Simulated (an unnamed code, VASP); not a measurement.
## H3C4 (liquid 1,3,5-triphenylbenzene at 473 K) in two plane-wave programs

Aim: how closely do two programs agree when they are given the same cell, functional and k mesh? The cell is taken from a series of runs on this material, whose earlier steps may have relaxed, scaled, displaced or heated it; both programs get it as it stands.

Method: plane waves, with VASP 6.6.1 beside it; r2SCAN with D4, in the unnamed code.

## (1) Set-up

The cell holds 126 atoms: 72 C and 54 H. Its edges and angles: a = 11.401 Å, b = 11.401 Å, c = 11.401 Å, α = 90.0°, β = 90.0°, γ = 90.0°. As first built, before any earlier steps moved the atoms or strained the cell (in the runner's words): 3 1,3,5-triphenylbenzene placed at random, at 1.03 g/cm^3; overlaps pushed apart, then 10 ps at 573 K with MMFF94 bonds, angles, torsions, charges and radii (Halgren, J. Comput. Chem. 17, 490 (1996)) in harmonic and 12-6 forms. Snapshot after 20 ps at 473 K and fixed volume.

## (2) the unnamed code: single point, r2SCAN with D4

The unnamed code runs on its default PAW (the set named soft_2) files.

With cell and atoms fixed, the geometry can't cause a difference; cores, projectors, grids and the points listed under the comparison can.

The input, input.yaml:

```yaml
crystal:
  lattice:
    - [11.40104, 0.0, 0.0]
    - [0.0, 11.40104, 0.0]
    - [0.0, 0.0, 11.40104]
  atoms:
    - { symbol: C, position: [0.77364, 0.83033, 0.95117] }
    - { symbol: C, position: [0.68762, 0.82182, 0.03751] }
    - { symbol: C, position: [0.60509, 0.73307, 0.02872] }
    - { symbol: C, position: [0.61036, 0.65454, 0.92827] }
    - { symbol: C, position: [0.70482, 0.65887, 0.85838] }
    - { symbol: C, position: [0.78753, 0.75005, 0.8618] }
    - { symbol: C, position: [0.88064, 0.76256, 0.77953] }
    - { symbol: C, position: [0.96237, 0.67359, 0.76671] }
    - { symbol: C, position: [0.0787, 0.69384, 0.71285] }
    - { symbol: C, position: [0.17364, 0.61038, 0.72014] }
    - { symbol: C, position: [0.23165, 0.56916, 0.61647] }
    - { symbol: C, position: [0.3021, 0.4667, 0.63338] }
    - { symbol: C, position: [0.3406, 0.43054, 0.74548] }
    - { symbol: C, position: [0.29006, 0.48555, 0.84229] }
    - { symbol: C, position: [0.20459, 0.56776, 0.8334] }
    - { symbol: C, position: [0.09012, 0.79966, 0.66113] }
    - { symbol: C, position: [0.99766, 0.88694, 0.65456] }
    - { symbol: C, position: [0.0141, 0.97828, 0.56439] }
    - { symbol: C, position: [0.9693, 0.09561, 0.58641] }
    - { symbol: C, position: [0.98844, 0.18185, 0.50601] }
    - { symbol: C, position: [0.04598, 0.15721, 0.41224] }
    - { symbol: C, position: [0.09113, 0.04943, 0.38942] }
    - { symbol: C, position: [0.07668, 0.95776, 0.46265] }
    - { symbol: C, position: [0.90006, 0.86813, 0.72394] }
    - { symbol: H, position: [0.82772, 0.90992, 0.95199] }
    - { symbol: H, position: [0.66701, 0.89027, 0.10251] }
    - { symbol: H, position: [0.52552, 0.72029, 0.08043] }
    - { symbol: H, position: [0.53671, 0.59349, 0.92172] }
    - { symbol: H, position: [0.69445, 0.59248, 0.7925] }
    - { symbol: H, position: [0.94914, 0.58902, 0.80956] }
[... 90 atom lines left out ...]
    - { symbol: H, position: [0.80181, 0.7305, 0.46211] }
    - { symbol: H, position: [0.81764, 0.92008, 0.37794] }
    - { symbol: H, position: [0.65955, 0.03531, 0.31101] }
    - { symbol: H, position: [0.45335, 0.95214, 0.31599] }
    - { symbol: H, position: [0.43855, 0.75165, 0.36417] }
    - { symbol: H, position: [0.66607, 0.57879, 0.58748] }
kpoints:
  mp_grid: { grid: [1, 1, 1] }
hamiltonian:
  xc: r2scan
  dispersion: d4
scf:
  occupations: { method: fixed }
output:
  forces: true
  stress: true
  populations: intrinsic
  dos:
    method: { smearing: { sigma: 0.1 } }
    de: 0.1
    projected: { site_lists: { C: [C], H: [H] } }
  eigenvalues: true
```

Launch:

```sh
> dft run input.yaml --threads 4 --pin off --max-ram 8192MiB --backend cpu --events-out ev --progress --plain --runs-dir out
```

Numbers of over 12 decimals in the logs are rounded to 6 here.

What it wrote:

```text
Engine: dft, x86_64-unknown-linux-gnu
Pseudopotentials: kind: paw
Pseudopotential: C, paw, valence charge 4, recommended cutoff 500 eV (meta_gga), C.paw
Pseudopotential: H, paw, valence charge 1, recommended cutoff 500 eV (meta_gga), H.paw
Functional definition: r2SCAN
  parameter k0 = 0.174
  parameter k1 = 0.065
  parameter a1 = 4.9479
  exchange = r2scan_x(k0 = k0, k1 = k1, a1 = a1)
  correlation = r2scan_c
Crystal: 126 atoms, lattice volume = 1481.950 Å³
Basis set: ecut = 500 eV, 37561 PW (Γ), exchange–correlation on 360×360×360 points (64 copies of the dense FFT grid, shifted against one another)
Bands: 297, of which v1, the nominal top of the filled ones, is band 171 counted from 1 (170 counted from 0)
Symmetry: 1 space group operations
Space group: P1 (ITA 1), of the structure as read, at distance tolerance 1.1e-4 Å
k-points: 1
Non-local potential: C, projectors of the file, l = 0: 2, l = 1: 2, l = 2: 1
Non-local potential: H, projectors of the file, l = 0: 2, l = 1: 1
PAW form: soft (Blöchl's): semilocal exchange-correlation on the pseudo side does not see the compensation charge
PAW frozen core: C, regenerated for the run's functional (the file was generated under x = pbe(κ = 0.804, μ = 0.219515), c = pbe(β = 0.066725))
PAW one-centre angular grid: C, 302 points (default); XC on 239 of its mesh's 2573 points in the sphere
PAW one-centre angular grid: H, 302 points (default); XC on 160 Gauss nodes
Initial density: superposition of atomic densities (neutral atoms: chi_scale 0, normalization atom), corrected by the library's trained network
Initial wavefunctions: pseudopotential atomic-orbital guess
Functional: x = r2scan, c = r2scan; τ floored in thin density (d = 2e-4 eV/Å³)
SCF iter   1: F=—  HF=-18977.019372 eV  |F-HF|=—  |Δ(HF+E_count)|=         —  Δρ=5.90e-3  dr2=2.75e-1  dr2_τ=1.55e1  ethr=1.77e-3  ⟨swp⟩=5.0  Hψ=1038  notcnv=0  defer=122
preconditioner: auto → Resta (q_TF=auto, 2.137 Å⁻¹)  ε∞=2.3  [insulator: Δε(μ)=3.525 eV  Ē_g=15.552 eV  n_scr=250 (ndim 8)  ℏωp=17.8 eV  f_vac=0.255  ε∞_Penn≈2.3]
SCF iter   2: F=—  HF=-18976.509666 eV  |F-HF|=—  |Δ(HF+E_count)|=   5.10e-1  Δρ=3.70e-3  dr2=9.13e-2  dr2_τ=5.51e-3  ethr=8.04e-5  ⟨swp⟩=2.0  Hψ=518  notcnv=0  defer=121
SCF iter   3: F=—  HF=-18976.521629 eV  |F-HF|=—  |Δ(HF+E_count)|=   1.20e-2  Δρ=1.06e-3  dr2=2.04e-2  dr2_τ=3.86e-3  ethr=2.67e-5  ⟨swp⟩=2.0  Hψ=350  notcnv=0  defer=124
SCF iter   4: F=—  HF=-18976.519246 eV  |F-HF|=—  |Δ(HF+E_count)|=   2.38e-3  Δρ=3.07e-4  dr2=1.22e-3  dr2_τ=9.27e-5  ethr=5.95e-6  ⟨swp⟩=3.0  Hψ=351  notcnv=0  defer=124
SCF iter   5: F=—  HF=-18976.520063 eV  |F-HF|=—  |Δ(HF+E_count)|=   8.17e-4  Δρ=9.39e-5  dr2=2.39e-4  dr2_τ=1.75e-5  ethr=3.58e-7  ⟨swp⟩=2.0  Hψ=345  notcnv=0  defer=124
SCF iter   6: F=—  HF=-18976.520373 eV  |F-HF|=—  |Δ(HF+E_count)|=   3.10e-4  Δρ=4.38e-5  dr2=4.73e-5  dr2_τ=3.99e-6  ethr=6.97e-8  ⟨swp⟩=2.0  Hψ=331  notcnv=0  defer=121
SCF iter   7: F=—  HF=-18976.522500 eV  |F-HF|=—  |Δ(HF+E_count)|=   2.13e-3  Δρ=1.52e-5  dr2=5.84e-6  dr2_τ=4.40e-7  ethr=1.38e-8  ⟨swp⟩=2.0  Hψ=438  notcnv=0  defer=121
SCF iter   8: F=—  HF=-18976.522509 eV  |F-HF|=—  |Δ(HF+E_count)|=   8.26e-6  Δρ=5.15e-6  dr2=5.67e-7  dr2_τ=5.01e-8  ethr=1.71e-9  ⟨swp⟩=2.0  Hψ=323  notcnv=0  defer=121
SCF iter   9: F=-18976.522510 eV  HF=-18976.522510 eV  |F-HF|=1.18e-7  |Δ(HF+E_count)|=   8.88e-7  Δρ=1.80e-6  dr2=8.46e-8  dr2_τ=7.79e-9  ethr=2.92e-11  ⟨swp⟩=19.0  Hψ=2522  notcnv=0
SCF 1 converged in 9 iterations: F = -18976.522510 eV  dr2 = 8.46e-8
  greatest PAW one-centre occupation: 0.715 electrons in one spin orbital (limit 2), on the C atom at site 20 (counted from 0), in its partial waves of l = 0
SCF converged after 9 iterations
Free energy (F): -18976.522510 eV
Harris-Foulkes:  -18976.522510 eV  (|F-HF|=1.18e-7)
Internal energy: -18976.522510 eV  (E = F + TS)
E sigma→0 (E₀):  -18976.522510 eV
Fermi energy:    -0.387623 eV
--- Per-component energies (eV) ---
  E_band       = -2642.309216
  E_kinetic    = 7283.131110
  E_local      = -23076.769279  (includes V_loc(G=0)·N_el)
  E_nonlocal   = 2050.416356
  E_hartree    = 8357.993425
  E_xc         = -3879.600026
  E_vxc        = -5396.650198  (∫ρ·V_xc dr)
  E_paw        = -7297.683510  (= ΣΔE_a)
  E_vpaw       = -530.662804  (= ΣTr[D̂ρ^β])
  E_aug_tail   = -0.026583  (compensation charges beyond the density's cutoff)
  E_vtau       = 312.269860  (kinetic-family band-sum trace: ∫τ·v_τ [+ j·A + Jᵃ·Aᵃ] dr)
  E_ewald      = -2408.554128
  E_disp       = -3.646165  (pairwise vdW)
  E_core_change = -1.783709  (= ΣΔE_core)
  E_smearing   = -0.000000  (= −TS)
  E_closure    = -0.000000  (closes the sum)
  Σ components = -18976.522510   (vs F -18976.522510, Δ=0.00e0)
--- Forces (eV/Å), atoms counted from 1 ---
  atom   1  C      0.31598131     1.64815299     0.53146570
  atom   2  C     -1.53037677     0.00293615     0.26468811
[...]
atom  76  H     -0.26801850     0.45833707     0.14488213
  atom  77  H     -0.11123514     0.67347558    -0.14429072
  atom  78  H     -0.89823307     1.05174477     0.19696625
  atom  79  H     -0.14258340     0.54683178    -0.74667497
  atom  80  H      0.75234276    -0.06434325    -0.71697110
  atom  81  H      0.07116787     0.28151162     0.04456205
  atom  82  H      0.09095385    -0.20007914     0.21504536
  atom  83  H     -0.64568276     0.36902091     0.12738433
  atom  84  H      0.51173731     0.17832184    -0.22409153
  atom  85  C      3.70739073     2.07235612     2.23855325
  atom  86  C      1.17724102     0.11121389     0.66547454
  atom  87  C      0.44710736     1.08998013    -1.23795699
  atom  88  C     -2.86918515    -3.08894975     0.34807852
  atom  89  C      2.86526929    -0.93095821     1.20895271
  atom  90  C     -4.43580970    -1.80543130     0.33554446
  atom  91  C     -0.31310325     0.32453675    -2.60369031
  atom  92  C      0.28853205    -1.22361609    -0.72727702
  atom  93  C     -0.38652772    -1.68193475     2.23105805
  atom  94  C      0.12140864     0.48980642     0.17991274
  atom  95  C      0.43261823     1.28602048     3.09276485
  atom  96  C     -0.60432365    -2.03998769    -1.79138561
  atom  97  C      0.33281190     0.06688979    -2.28410741
[...]
atom 119  H      0.33152034     0.27010754     0.08230221
  atom 120  H     -1.17157497     1.60208274    -2.79282120
  atom 121  H     -0.83543513     0.12781192    -0.22636399
  atom 122  H      0.87085483     0.54157765     0.31529460
  atom 123  H     -0.31260008     0.20862785    -0.46337593
  atom 124  H      0.35961049    -0.75544145     0.92025945
  atom 125  H     -0.96508601    -1.26072483     0.05439317
  atom 126  H     -0.06467120    -0.64608924    -1.18542854
  max |Σ_I F_I| component: 5.83e-5 eV/Å
--- Stress (GPa, compression-positive) ---
        0.870894       0.600836      -0.774224
        0.600836       2.510025      -1.211548
       -0.774224      -1.211548       1.638140
  P = ⅓ Tr σ = 1.6730 GPa (16.730 kbar)
--- Band table (eV) ---
  k-point 0: bands = [... 167 lower, -0.7959, -0.7032, -0.5331, -0.3876, 3.1375, 3.1954, 3.2313, 3.2723, ... 122 higher]
--- intrinsic populations: 126 sites ---
  site symbol       q [e]
     0      C      4.1852
     1      C      4.1832
     2      C      4.1866
     3      C      4.1724
     4      C      4.1891
     5      C      3.9928
     6      C      3.9941
     7      C      4.1905
     8      C      3.9883
     9      C      3.9888
    10      C      4.1851
    11      C      4.1683
    12      C      4.2001
    13      C      4.1918
    14      C      4.2099
    15      C      4.1816
    16      C      3.9877
    17      C      3.9968
    18      C      4.1837
    19      C      4.1689
    20      C      4.1789
    21      C      4.1929
    22      C      4.1781
    23      C      4.1942
[...]
118      H      0.8190
   119      H      0.8032
   120      H      0.8194
   121      H      0.8026
   122      H      0.8179
   123      H      0.8267
   124      H      0.8162
   125      H      0.8429
  spilling = -0.000000 (of n_electrons = 342.000000)
```

The job ended after 19 s (4 threads of AMD EPYC 9R45 (Zen 5), shared host; peak memory 3.9 GiB).

## (3) VASP: single point, r2SCAN with D4

The same cell, functional and mesh now go to VASP, with its own data sets.

Lines of VASP's logs that name or quote its potential files are left out.

The input, INCAR:

```
SYSTEM = H3C4
PREC = Accurate
ENCUT = 660
EDIFF = 1E-06
NELM = 120
ISMEAR = 0
SIGMA = 0.01
LREAL = Auto
ALGO = Normal
METAGGA = R2SCAN
IVDW = 13
VDW_S6 = 1
VDW_S8 = 0.6018749
VDW_A1 = 0.51559235
VDW_A2 = 5.77342911
LASPH = .TRUE.
NBANDS = 272
LORBIT = 11
LWAVE = .FALSE.
LCHARG = .FALSE.
ISIF = 2
GGA_COMPAT = .FALSE.
EFERMI = MIDGAP
LMIXTAU = .TRUE.
NCORE = 4
```

The input, POSCAR:

```
H3C4
1.0
   11.4010400000      0.0000000000      0.0000000000
    0.0000000000     11.4010400000      0.0000000000
    0.0000000000      0.0000000000     11.4010400000
C H
72 54
Direct
    0.7736400000      0.8303300000      0.9511700000
    0.6876200000      0.8218200000      0.0375100000
    0.6050900000      0.7330700000      0.0287200000
    0.6103600000      0.6545400000      0.9282700000
    0.7048200000      0.6588700000      0.8583800000
    0.7875300000      0.7500500000      0.8618000000
    0.8806400000      0.7625600000      0.7795300000
    0.9623700000      0.6735900000      0.7667100000
    0.0787000000      0.6938400000      0.7128500000
    0.1736400000      0.6103800000      0.7201400000
    0.2316500000      0.5691600000      0.6164700000
    0.3021000000      0.4667000000      0.6333800000
    0.3406000000      0.4305400000      0.7454800000
    0.2900600000      0.4855500000      0.8422900000
    0.2045900000      0.5677600000      0.8334000000
    0.0901200000      0.7996600000      0.6611300000
    0.9976600000      0.8869400000      0.6545600000
    0.0141000000      0.9782800000      0.5643900000
    0.9693000000      0.0956100000      0.5864100000
    0.9884400000      0.1818500000      0.5060100000
    0.0459800000      0.1572100000      0.4122400000
    0.0911300000      0.0494300000      0.3894200000
    0.0766800000      0.9577600000      0.4626500000
    0.9000600000      0.8681300000      0.7239400000
    0.0352000000      0.3090800000      0.0346100000
    0.9668200000      0.4020500000      0.0758700000
    0.8649100000      0.3870400000      0.1298800000
    0.8278200000      0.2775300000      0.1679700000
    0.8922000000      0.1859000000      0.1248000000
    0.9982500000      0.1992000000      0.0627400000
[... 90 atom lines left out ...]
    0.8018100000      0.7305000000      0.4621100000
    0.8176400000      0.9200800000      0.3779400000
    0.6595500000      0.0353100000      0.3110100000
    0.4533500000      0.9521400000      0.3159900000
    0.4385500000      0.7516500000      0.3641700000
    0.6660700000      0.5787900000      0.5874800000
```

The input, KPOINTS:

```
Automatic mesh
0
Gamma
1 1 1
0 0 0
```

Potentials, in the order of the species: C and H (PBE family, release 64).

Launch:

```sh
> mpirun -np 16 vasp_gam
```

What it wrote:

```text
[banner, memory and clock lines left out]
running   16 mpi-ranks, on    1 nodes
[...]
|                                                                             |
|               ----> ADVICE to this user running VASP <----                  |
|                                                                             |
|     You enforced a specific xc type in the INCAR file but a different       |
|     [... a line on the potential file left out ...]
|     I HOPE YOU KNOW WHAT YOU ARE DOING!                                     |
|                                                                             |

 LDA part: xc-table for (None), standard interpolation
 POSCAR, INCAR and KPOINTS ok, starting setup
[...]
entering main loop
       N       E                     dE             d eps       ncg     rms          rms(c)
DAV:   1     0.250726057519E+04    0.25073E+04   -0.19733E+05   544   0.141E+03
DAV:   2    -0.710636237825E+03   -0.32179E+04   -0.30103E+04   680   0.292E+02
DAV:   3    -0.103446189434E+04   -0.32383E+03   -0.32021E+03   680   0.916E+01
DAV:   4    -0.104278352980E+04   -0.83216E+01   -0.82915E+01   680   0.167E+01
[...]
DAV:  25    -0.894142794301E+03   -0.12065E-04   -0.97689E-06   560   0.915E-03    0.249E-03
DAV:  26    -0.894142805712E+03   -0.11411E-04   -0.66520E-06   560   0.759E-03    0.281E-03
DAV:  27    -0.894142805123E+03    0.58884E-06   -0.15787E-06   424   0.363E-03
   1 F= -.89778438E+03 E0= -.89778438E+03  d E =0.000000E+00
```

From OUTCAR (step 3):

```text
  FREE ENERGIE OF THE ION-ELECTRON SYSTEM (eV)
  ---------------------------------------------------
  free  energy   TOTEN  =      -897.7843755665 eV

  energy  without entropy=     -897.7843755665  energy(sigma->0) =     -897.78437557
```

The run ends at a pressure of 1.74 GPa, with forces up to 6.1 eV/Å.

## (4) Comparison

Known differences besides the potentials themselves: VASP keeps PBE cores, the unnamed code makes them for the functional; fixed occupations in the unnamed code, narrow Gaussian smearing in VASP; the cutoff is 500 eV in the unnamed code and 660 eV in VASP (PREC = Accurate, projectors in real space). Total energies have different zeros and are not compared.

The two programs side by side:

```tsv
quantity	unnamed code	VASP	difference
pressure (GPa)	1.67	1.74	-0.07
gap on the k mesh (eV)	3.525	3.526	-0.001
```

Forces on 10 of the 126 atoms, those with the largest forces and the largest differences (eV/Å; atoms numbered as in POSCAR):

```tsv
atom	unnamed code x, y, z	VASP x, y, z
C4	-1.198, 1.357, 4.076	-1.229, 1.349, 4.085
C20	-3.749, 2.344, 4.133	-3.761, 2.377, 4.148
C21	3.077, 1.037, -5.044	3.086, 1.045, -5.075
C40	1.431, -3.955, 0.579	1.431, -3.985, 0.576
C49	3.707, 2.072, 2.239	3.725, 2.077, 2.240
C52	-2.869, -3.089, 0.348	-2.888, -3.107, 0.344
C54	-4.436, -1.805, 0.336	-4.442, -1.806, 0.301
H99	0.117, -1.726, 1.740	0.116, -1.767, 1.775
H120	-1.172, 1.602, -2.793	-1.183, 1.628, -2.841
H125	-0.965, -1.261, 0.054	-1.016, -1.277, 0.048
```

The forces differ by 22 meV/Å r.m.s., which is 1.7 % of the r.m.s. force of 1.264 eV/Å (both taken over all components). A gap on the mesh is an upper bound, since the band edges may lie between its points.

## (5) Summary of results

```
r.m.s. force difference (single point, r2SCAN with D4) : 1.7 % of the r.m.s. force
```

The r.m.s. force difference is 1.7 % of the r.m.s. force (single point, r2SCAN with D4), within the 3 % picked in this series as the mark of a large difference. Such differences can come from data sets, numerical settings and the points named under the comparisons, not from the functional's error against experiment.

[Lines on the potential files, build, host, timing and source positions are cut from VASP's logs without a mark.]

[Logs are printed without paths, hosts, clocks, repeated set-up lines and the standing remarks that a program may print on its own settings, such as how far it seeks lower states.]

[Hosts, paths, dates, database ids (printed as entryN), source tags and the programs' standing remarks are cut or masked in the printed files.]

[VASP runs that did not converge can be left out without a line of their own.]

[The MMFF94 radii named for the starting cell were scaled by 0.96; in molecules described by MMFF94, hydrogen bound to N, O or S took a small fixed 12-6 site in their place.]
